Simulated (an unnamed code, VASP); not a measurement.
# Cross-check of YSe (Fm-3m) between VASP and the unnamed code

Wanted: the spread between two codes on one cell, functional and k mesh. The cell is taken from a series of runs on this material, whose earlier steps may have relaxed, scaled, displaced or heated it; both programs get it as it stands.

Calculated with the unnamed code; plane waves, with VASP 6.6.1 beside it; LDA.

### 1. Set-up

The structure is cubic, space group Fm-3m (No. 225). Conventional cell: a = 5.757 Å, b = 5.757 Å, c = 5.757 Å, α = 90.00°, β = 90.00°, γ = 90.00°. Nearest to Y lie 6 Se at 2.88 Å. Nearest to Se lie 6 Y at 2.88 Å. Farther neighbours and most contacts between anions are not listed.

### 2. The unnamed code: relaxation of cell and atoms, LDA

The unnamed code runs on its default PAW (the set named soft_2) files.

The relaxed volume is the usual yardstick between codes: in a stiff, nearly cubic crystal its relative difference is about their pressure difference at one cell divided by the bulk modulus.

Input file input.yaml:

```yaml
crystal:
  lattice:
    - [0.0, 2.8783835, 2.8783835]
    - [2.8783835, 0.0, 2.8783835]
    - [2.8783835, 2.8783835, 0.0]
  atoms:
    - { symbol: "Y", position: [0.5, 0.5, 0.5] }
    - { symbol: Se, position: [0.0, 0.0, 0.0] }
basis:
  ecutwfc: 420
  xc_grid: 2
hamiltonian:
  xc: lda
kpoints:
  mp_grid: { grid: [12, 12, 12] }
scf:
  occupations: { method: fermi_dirac, width: 0.05 }
  max_iter: 150
output:
  forces: true
  stress: true
relax:
  f_tol: 0.01
  max_steps: 60
  cell: {}
checkpoint:
  write: "../lda.run"
  compress: false
  write_wavefunctions: false
  write_every: 100000
```

The run is started by

```console
$ dft run input.yaml --threads 1 --pin off --max-ram 2355MiB --backend cpu --events-out ev --progress --plain --runs-dir out
```

Numbers of over 12 decimals in the logs are rounded to 6 here.

The log of the run:

```text
Engine: dft, x86_64-unknown-linux-gnu
Pseudopotentials: kind: paw
Pseudopotential: Y, paw, valence charge 11, recommended cutoff 420 eV (normal), Y.paw
Pseudopotential: Se, paw, valence charge 16, recommended cutoff 420 eV (normal), Se.paw
Functional definition: SPW92
  exchange = slater_x
  correlation = pw_c
Crystal: 2 atoms, lattice volume = 47.695 Å³
Basis set: ecut = 420 eV, 941 PW (Γ), exchange–correlation on 60×60×60 points (8 copies of the dense FFT grid, shifted against one another)
Bands: 18, of which v1, the nominal top of the filled ones, is band 14 counted from 1 (13 counted from 0)
Symmetry: 48 space group operations
Space group: Fm-3m (ITA 225), of the structure as read, at distance tolerance 3.6e-5 Å
k-points: 72 of 1728
Non-local potential: Y, projectors of the file, l = 0: 3, l = 1: 2, l = 2: 2, l = 3: 1
Non-local potential: Se, projectors of the file, l = 0: 2, l = 1: 2, l = 2: 3, l = 3: 1
PAW form: soft (Blöchl's): semilocal exchange-correlation on the pseudo side does not see the compensation charge
PAW frozen core: Y, regenerated for the run's functional, and the local potential with it (the file was generated under x = pbe(κ = 0.804, μ = 0.219515), c = pbe(β = 0.066725))
PAW frozen core: Se, regenerated for the run's functional, and the local potential with it (the file was generated under x = pbe(κ = 0.804, μ = 0.219515), c = pbe(β = 0.066725))
PAW one-centre angular grid: Y, 590 points (default); XC on 64 Gauss nodes
PAW one-centre angular grid: Se, 590 points (default); XC on 64 Gauss nodes
Initial density: superposition of atomic densities (neutral atoms: chi_scale 0, normalization atom), corrected by the library's trained network
Initial wavefunctions: pseudopotential atomic-orbital guess
Functional: x = slater, c = lda
SCF iter   1: F=—  HF=-9132.614996 eV  |F-HF|=—  |Δ(HF+E_count)|=         —  Δρ=5.09e-3  dr2=3.83e-3  ethr=1.77e-3  ⟨swp⟩=5.9  Hψ=6069  notcnv=0
preconditioner: auto → none  [insulator: Δε(μ)=0.131 eV  Ē_g=8.746 eV  σ=0.050 eV  W_gap=0.52  n_scr=14 (ndim 8)  ℏωp=16.1 eV  f_vac=0.000  D(μ)=0.65/eV (n_scr^D=0)  ε∞_Penn≈4.4]
SCF iter   2: F=—  HF=-9132.613241 eV  |F-HF|=—  |Δ(HF+E_count)|=   1.75e-3  Δρ=2.31e-3  dr2=8.08e-4  ethr=1.42e-5  ⟨swp⟩=2.5  Hψ=2658  notcnv=0
SCF iter   3: F=—  HF=-9132.613180 eV  |F-HF|=—  |Δ(HF+E_count)|=   6.07e-5  Δρ=4.58e-4  dr2=1.25e-4  ethr=2.99e-6  ⟨swp⟩=2.2  Hψ=2117  notcnv=0
SCF iter   4: F=—  HF=-9132.613134 eV  |F-HF|=—  |Δ(HF+E_count)|=   4.60e-5  Δρ=1.08e-4  dr2=3.29e-6  ethr=4.65e-7  ⟨swp⟩=2.6  Hψ=2070  notcnv=0
SCF iter   5: F=—  HF=-9132.613133 eV  |F-HF|=—  |Δ(HF+E_count)|=   8.47e-7  Δρ=1.30e-5  dr2=9.14e-8  ethr=1.22e-8  ⟨swp⟩=2.4  Hψ=1656  notcnv=0
SCF iter   6: F=-9132.613133 eV  HF=-9132.613133 eV  |F-HF|=2.66e-10  |Δ(HF+E_count)|=   1.85e-8  Δρ=3.14e-6  dr2=1.68e-9  ethr=3.38e-10  ⟨swp⟩=2.1  Hψ=4339  notcnv=0
SCF 1 converged in 6 iterations: F = -9132.613133 eV  dr2 = 1.68e-9
  greatest PAW one-centre occupation: 1.000 electrons in one spin orbital (limit 2), on the Se atom at site 1 (counted from 0), in its partial waves of l = 2
relax step   1: F+E_penalty+E_count = -9132.61313320 eV  Δ(F+E_penalty+E_count) = +0.000e0 eV  max|allowed force component| = 9.466e-30 eV/Å  Δτ_max = 0.0000 Å  P = -4.962 GPa  Ω = 47.695 Å³  (6 SCF iters, dr2 threshold 1.00e-7 eV, accepted)
[...]
relax step   2: F+E_penalty+E_count = -9132.58317054 eV  Δ(F+E_penalty+E_count) = +2.996e-2 eV  max|allowed force component| = 5.604e-30 eV/Å  Δτ_max = 0.0000 Å  P = +8.158 GPa  Ω = 41.667 Å³  energy of the carried Pulay correction = +6.057e-4 eV  (6 SCF iters, dr2 threshold 2.00e-7 eV, rejected (line search))
[...]
relax step   3: F+E_penalty+E_count = -9132.65865630 eV  Δ(F+E_penalty+E_count) = -4.552e-2 eV  max|allowed force component| = 3.234e-29 eV/Å  Δτ_max = 0.0000 Å  P = -0.691 GPa  Ω = 45.221 Å³  energy of the carried Pulay correction = +2.391e-4 eV  (9 SCF iters, accepted)
[...]
relax step   4: F+E_penalty+E_count = -9132.65942178 eV  Δ(F+E_penalty+E_count) = -7.655e-4 eV  max|allowed force component| = 7.231e-30 eV/Å  Δτ_max = 0.0000 Å  P = +0.077 GPa  Ω = 44.845 Å³  energy of the carried Pulay correction = +2.766e-4 eV  (5 SCF iters, dr2 threshold 2.00e-7 eV, accepted)
[...]
relax step   5: F+E_penalty+E_count = -9132.65942715 eV  Δ(F+E_penalty+E_count) = -5.369e-6 eV  max|allowed force component| = 2.077e-29 eV/Å  Δτ_max = 0.0000 Å  P = +0.003 GPa  Ω = 44.881 Å³  energy of the carried Pulay correction = +2.730e-4 eV  (3 SCF iters, dr2 threshold 1.49e-8 eV, accepted)
[...]
relax step   6: F+E_penalty+E_count = -9132.65914481 eV  Δ(F+E_penalty+E_count) = +2.823e-4 eV  max|allowed force component| = 1.913e-29 eV/Å  Δτ_max = 0.0000 Å  P = +0.003 GPa  Ω = 44.881 Å³  stress off target by 3.42e-3 GPa  SCF on the basis re-selected at this cell (its energy is not comparable with the rows above)  (5 SCF iters)
basis re-selected at this cell: Δ(F+E_penalty+E_count) = +2.823e-4 eV, ΔP = +0.001 GPa vs the last step (what re-selecting the basis moved, of the pressure what is left beyond the Pulay correction that the steps carried, after the strain that the cell walked since its last selection, with what the two solves' SCF thresholds leave and, on support functions, any second-order correction that the steps lacked; it is no measure of the basis error at this ecutwfc). The dense FFT grid was sized anew with the basis: this SCF ran on 27×27×27 points, the steps before it on 30×30×30, so part of this shift can come from that change (see relax.cell in the input reference). [rest of the remark cut]
SCF converged after 5 iterations
Free energy (F): -9132.659145 eV
Harris-Foulkes:  -9132.659145 eV  (|F-HF|=5.46e-12)
Internal energy: -9132.654043 eV  (E = F + TS)
E sigma→0 (E₀):  -9132.656594 eV
Entropy (-TS):   -0.005101 eV (-2.551 meV/atom)
Fermi energy:    13.218627 eV
--- Per-component energies (eV) ---
  E_band       = -421.950824
  E_kinetic    = 430.509692
  E_local      = -2836.178459  (includes V_loc(G=0)·N_el)
  E_nonlocal   = -535.862354
  E_hartree    = 1331.743622
  E_xc         = -278.672379
  E_vxc        = -301.478144  (∫ρ·V_xc dr)
  E_paw        = -4551.117989  (= ΣΔE_a)
  E_vpaw       = 157.571650  (= ΣTr[D̂ρ^β])
  E_aug_tail   = -0.000594  (compensation charges beyond the density's cutoff)
  E_ewald      = -2695.622530
  E_core_change = 2.546948  (= ΣΔE_core)
  E_smearing   = -0.005101  (= −TS)
  E_closure    = 0.000000  (closes the sum)
  Σ components = -9132.659145   (vs F -9132.659145, Δ=0.00e0)
--- Forces (eV/Å), atoms counted from 1 ---
  atom   1  Y      0.00000000    -0.00000000    -0.00000000
  atom   2  Se    -0.00000000     0.00000000    -0.00000000
  max |Σ_I F_I| component: 3.80e-29 eV/Å
--- Stress (GPa, compression-positive) ---
        0.003416      -0.000000      -0.000000
       -0.000000       0.003416       0.000000
       -0.000000       0.000000       0.003416
  P = ⅓ Tr σ = 0.0034 GPa (0.034 kbar)
--- Relaxed structure (5 steps of the walk, 4 accepted, 1 SCFs on fresh bases) ---
  F+E_penalty+E_count = -9132.65914481 eV   max|allowed force component| = 1.913e-29 eV/Å   (the final SCF, on the basis selected at the relaxed cell)
  cell:  # Å, volume = 44.8806 Å³
    - [0, 2.820609, 2.820609]
    - [2.820609, 0, 2.820609]
    - [2.820609, 2.820609, 0]
  atoms:
    - { symbol: Y, position: [0.500000, 0.500000, 0.500000] }
    - { symbol: Se, position: [0, 0, 0] }
```

The job ended after 14 s (1 thread of Intel Xeon Platinum 8175M at 2.50GHz (Skylake/Cascade Lake), shared host; peak memory 0.41 GiB).

### 3. VASP: relaxation of cell and atoms, LDA

The same cell, functional (in two slightly different forms), mesh and smearing now go to VASP, with its own data sets.

Lines of VASP's logs that name or quote its potential files are left out.

Input file INCAR:

```
SYSTEM = YSe
PREC = Accurate
ENCUT = 600
EDIFF = 1E-6
ISMEAR = -1
SIGMA = 0.05
LREAL = .FALSE.
LASPH = .TRUE.
NELM = 100
ALGO = Normal
ISIF = 3
LWAVE = .FALSE.
LCHARG = .FALSE.
IBRION = 2
NSW = 80
EDIFFG = -0.01
```

Input file POSCAR:

```
YSe
1.0
    0.0000000000      2.8783835000      2.8783835000
    2.8783835000      0.0000000000      2.8783835000
    2.8783835000      2.8783835000      0.0000000000
Y Se
1 1
Direct
    0.5000000000      0.5000000000      0.5000000000
    0.0000000000      0.0000000000      0.0000000000
```

Input file KPOINTS:

```
regular mesh
0
G
  12 12 12
  0 0 0
```

Potentials, in the order of the species: Y_sv and Se (LDA family, release 64).

The run is started by

```console
$ mpirun -np 1 vasp_std > vasp.out
```

The log of the run:

```text
[banner, memory and clock lines left out]
POSCAR found type information on POSCAR Y Se
 POSCAR found :  2 types and       2 ions
 LDA part: xc-table for (Slater(with rela. corr.)+CA(PZ))
 , standard interpolation
 POSCAR, INCAR and KPOINTS ok, starting setup
 FFT: planning ... GRIDC
 FFT: planning ... GRID_SOFT
 FFT: planning ... GRID
 WAVECAR not read
 entering main loop
N       E                     dE             d eps       ncg     rms          rms(c)
DAV:   1     0.637585188279E+02    0.63759E+02   -0.89557E+03  1728   0.142E+03
DAV:   2    -0.109307021945E+02   -0.74689E+02   -0.70660E+02  2176   0.263E+02
DAV:   3    -0.154668825561E+02   -0.45362E+01   -0.44787E+01  2840   0.480E+01
DAV:   4    -0.155694871389E+02   -0.10260E+00   -0.10228E+00  2308   0.647E+00
DAV:   5    -0.155729533567E+02   -0.34662E-02   -0.34650E-02  2324   0.831E-01    0.237E+01
DAV:   6    -0.149780745118E+02    0.59488E+00   -0.13338E+00  2068   0.694E+00    0.171E+01
DAV:   7    -0.149185039549E+02    0.59571E-01   -0.70002E-01  2640   0.509E+00    0.470E+00
DAV:   8    -0.149032691218E+02    0.15235E-01   -0.14574E-01  2036   0.251E+00    0.349E-01
DAV:   9    -0.149024038356E+02    0.86529E-03   -0.10333E-02  2192   0.678E-01    0.122E-01
DAV:  10    -0.149023787330E+02    0.25103E-04   -0.47780E-04  2192   0.194E-01    0.102E-01
DAV:  11    -0.149023823283E+02   -0.35953E-05   -0.42817E-05  2360   0.538E-02    0.399E-02
DAV:  12    -0.149023808647E+02    0.14636E-05   -0.58157E-06  2012   0.191E-02    0.964E-03
DAV:  13    -0.149023808425E+02    0.22106E-07   -0.23052E-07  1376   0.452E-03
   1 F= -.14902381E+02 E0= -.14899396E+02  d E =-.149024E+02
       N       E                     dE             d eps       ncg     rms          rms(c)
DAV:   1    -0.159891209373E+02   -0.10867E+01   -0.23109E+01  2040   0.383E+01    0.925E+00
DAV:   2    -0.151041635317E+02    0.88496E+00   -0.16455E+00  2124   0.118E+01    0.426E+00
DAV:   3    -0.148789133475E+02    0.22525E+00   -0.13869E+00  2584   0.759E+00    0.326E+00
DAV:   4    -0.148991587755E+02   -0.20245E-01   -0.38563E-02  2124   0.165E+00    0.159E+00
DAV:   5    -0.149137545616E+02   -0.14596E-01   -0.30032E-02  2872   0.673E-01    0.260E-01
DAV:   6    -0.149157814799E+02   -0.20269E-02   -0.29073E-03  3308   0.339E-01    0.128E-01
DAV:   7    -0.149158201592E+02   -0.38679E-04   -0.21381E-04  2156   0.120E-01    0.216E-02
DAV:   8    -0.149158194519E+02    0.70732E-06   -0.54645E-06  2128   0.222E-02
   2 F= -.14915819E+02 E0= -.14913577E+02  d E =-.134386E-01
       N       E                     dE             d eps       ncg     rms          rms(c)
DAV:   1    -0.151284966271E+02   -0.21268E+00   -0.41710E+00  1860   0.167E+01    0.368E+00
DAV:   2    -0.149939301933E+02    0.13457E+00   -0.45760E-01  2132   0.570E+00    0.208E+00
DAV:   3    -0.149380250211E+02    0.55905E-01   -0.22338E-01  2624   0.326E+00    0.158E+00
DAV:   4    -0.149426742009E+02   -0.46492E-02   -0.12265E-02  2144   0.922E-01    0.807E-01
DAV:   5    -0.149453981671E+02   -0.27240E-02   -0.10529E-02  2856   0.398E-01    0.109E-01
DAV:   6    -0.149455549856E+02   -0.15682E-03   -0.19870E-04  1980   0.116E-01    0.730E-02
DAV:   7    -0.149456271792E+02   -0.72194E-04   -0.10649E-04  2896   0.597E-02    0.164E-02
DAV:   8    -0.149456269065E+02    0.27268E-06   -0.50554E-06  1972   0.212E-02
   3 F= -.14945627E+02 E0= -.14943076E+02  d E =-.432461E-01
[... lines that VASP prints between these steps are left out, but for these:]
 reached required accuracy - stopping structural energy minimisation
```

Hardware: 1 MPI rank of an x86-64 processor (model not recorded), shared host.

OUTCAR, selected parts (step 3):

```text
 ion  position               nearest neighbor table
   1  0.500  0.500  0.500-   2 2.88   2 2.88   2 2.88   2 2.88   2 2.88   2 2.88
   2  0.000  0.000  0.000-   1 2.88   1 2.88   1 2.88   1 2.88   1 2.88   1 2.88

----------------------------------------------------------------------------------------

  volume of cell :      47.6953

  direct lattice vectors                    reciprocal lattice vectors
     0.000000000  2.878383500  2.878383500    -0.173708611  0.173708611  0.173708611
     2.878383500  0.000000000  2.878383500     0.173708611 -0.173708611  0.173708611
     2.878383500  2.878383500  0.000000000     0.173708611  0.173708611 -0.173708611

 Following reciprocal coordinates:
            Coordinates               Weight
  0.000000  0.000000  0.000000      1.000000
  0.083333  0.000000  0.000000      8.000000
  0.166667  0.000000  0.000000      8.000000
  0.250000  0.000000  0.000000      8.000000
  0.333333  0.000000  0.000000      8.000000
  0.416667  0.000000  0.000000      8.000000
  0.500000  0.000000  0.000000      4.000000
  0.083333  0.083333  0.000000      6.000000
  0.166667  0.083333  0.000000     24.000000
  0.250000  0.083333  0.000000     24.000000
  0.333333  0.083333  0.000000     24.000000
  0.416667  0.083333  0.000000     24.000000
  0.500000  0.083333  0.000000     24.000000
 -0.416667  0.083333  0.000000     24.000000
 -0.333333  0.083333  0.000000     24.000000
 -0.250000  0.083333  0.000000     24.000000
 -0.166667  0.083333  0.000000     24.000000
 -0.083333  0.083333  0.000000     12.000000
  0.166667  0.166667  0.000000      6.000000
  0.250000  0.166667  0.000000     24.000000
  0.333333  0.166667  0.000000     24.000000
  0.416667  0.166667  0.000000     24.000000
  0.500000  0.166667  0.000000     24.000000
 -0.416667  0.166667  0.000000     24.000000
 [... further k-points ...]
   k-points           NKPTS =     72   k-points in BZ     NKDIM =     72   number of bands    NBANDS=     12
[...]
2     -17.1430      2.00000
      3     -17.0817      2.00000
      4     -17.0764      2.00000
      5      -8.7688      2.00000
      6       1.8036      2.00000
      7       2.7519      2.00000
      8       2.8431      2.00000
      9       5.7898      1.99987
     10       6.7228      0.00024
     11       6.7578      0.00012
     12       7.3985      0.00000

 k-point    10 :       0.2500    0.0833    0.0000
  band No.  band energies     occupation
      1     -36.9576      2.00000
      2     -17.2246      2.00000
      3     -17.0889      2.00000
      4     -17.0797      2.00000
      5      -8.5193      2.00000
      6       1.0069      2.00000
      7       2.1623      2.00000
      8       2.3653      2.00000
      9       6.0069      1.98989
     10       7.0936      0.00000
     11       7.2157      0.00000
     12       8.3748      0.00000

 k-point    11 :       0.3333    0.0833    0.0000
  band No.  band energies     occupation
      1     -36.9523      2.00000
      2     -17.3111      2.00000
      3     -17.0942      2.00000
      4     -17.0863      2.00000
      5      -8.2304      2.00000
      6       0.2595      2.00000
      7       1.6893      2.00000
      8       1.9128      2.00000
      9       6.3895      0.17096
     10       7.6429      0.00000
     11       7.8349      0.00000
     12       9.4829      0.00000

 k-point    12 :       0.4167    0.0833    0.0000
  band No.  band energies     occupation
      1     -36.9478      2.00000
      2     -17.3799      2.00000
      3     -17.0962      2.00000
      4     -17.0943      2.00000
      5      -7.9773      2.00000
      6      -0.3116      2.00000
      7       1.3996      2.00000
      8       1.5713      2.00000
      9       6.9543      0.00000
     10       8.3153      0.00000
     11       8.4613      0.00000
     12       9.6743      0.00000

 [... further k-points ...]

------------------------ aborting loop because EDIFF is reached ----------------------------------------

  FORCE on cell =-STRESS in cart. coord.  units (eV):
  Direction    XX          YY          ZZ          XY          YZ          ZX
  --------------------------------------------------------------------------------------
  augment    10.19249    10.19249    10.19249    -0.00000    -0.00000    -0.00000
  -------------------------------------------------------------------------------------
  Total       -0.0062152     -0.0062152     -0.0062152      0.0000000      0.0000000      0.0000000
  in kB       -0.2213734     -0.2213734     -0.2213734      0.0000000      0.0000000      0.0000000
  external PRESSURE =      -0.2213734 kB  Pullay stress =       0.0000000 kB

 VOLUME and BASIS-vectors are now :
 -----------------------------------------------------------------------------
  energy-cutoff  :      600.00
  volume of cell :       44.98
      direct lattice vectors                 reciprocal lattice vectors
     0.000000000  2.822737259  2.822737259    -0.177133029  0.177133029  0.177133029
     2.822737259  0.000000000  2.822737259     0.177133029 -0.177133029  0.177133029
     2.822737259  2.822737259 -0.000000000     0.177133029  0.177133029 -0.177133029

 POSITION                                       TOTAL-FORCE (eV/Angst)
 -----------------------------------------------------------------------------------
      2.82274      2.82274      2.82274         0.000000      0.000000      0.000000
      0.00000      0.00000     -0.00000        -0.000000     -0.000000     -0.000000
 -----------------------------------------------------------------------------------
    total drift:                                0.000000      0.000000      0.000000

  FREE ENERGIE OF THE ION-ELECTRON SYSTEM (eV)
  ---------------------------------------------------
  free  energy   TOTEN  =       -14.9456269065 eV

  energy  without entropy=      -14.9405256334  energy(sigma->0) =      -14.94307627

 reached required accuracy - stopping structural energy minimisation

[... 12 further parts left out ...]
```

CONTCAR:

```
YSe
   1.00000000000000
     0.0000000000000000    2.8227372593936266    2.8227372593936266
     2.8227372593936266    0.0000000000000000    2.8227372593936266
     2.8227372593936266    2.8227372593936266   -0.0000000000000000
  Y               Se
     1     1
Direct
     0.5000000000000000    0.5000000000000000    0.5000000000000000
     0.0000000000000000    0.0000000000000000    0.0000000000000000
```

### 4. Differences

Known differences besides the potentials themselves: the two LDA forms differ slightly; the data sets hold 27 valence electrons in the unnamed code (on its default PAW (the set named soft_2) files) and 17 in VASP; the cutoff is 420 eV in the unnamed code and 600 eV in VASP; VASP's log shows a relativistic correction to its local exchange, the unnamed code's none; the unnamed code adds a Pulay correction to the stress that steers its cell, VASP none. Total energies have different zeros and are not compared.

Both answers:

| quantity | unnamed code | VASP | difference |
| --- | --- | --- | --- |
| volume (Å³) | 44.88 | 44.98 | -0.23 % |
| edge a after relaxation, in the typed setting (Å) | 3.989 | 3.992 | -0.08 % |

### 5. Outcome

| Property | Result |
| --- | --- |
| difference in volume (relaxation of cell and atoms, LDA) | -0.23 % |

In words: The difference in volume is -0.23 % (relaxation of cell and atoms, LDA), within the 1.2 % picked in this series as the mark of a large difference, as far as the stopping tolerances let one tell. The data sets hold unlike numbers of valence electrons (27 in the unnamed code and 17 in VASP), so part of the differences may come from the potentials. How closely two codes agree says nothing of how well the functional describes the real material.

[Lines on the potential files, build, host, timing and source positions are cut from VASP's logs without a mark.]

[Logs are printed without paths, hosts, clocks, repeated set-up lines and the standing remarks that a program may print on its own settings, such as how far it seeks lower states.]

[Hosts, paths, dates, database ids (printed as entryN), source tags and the programs' standing remarks are cut or masked in the printed files.]

[VASP runs that did not converge can be left out without a line of their own.]
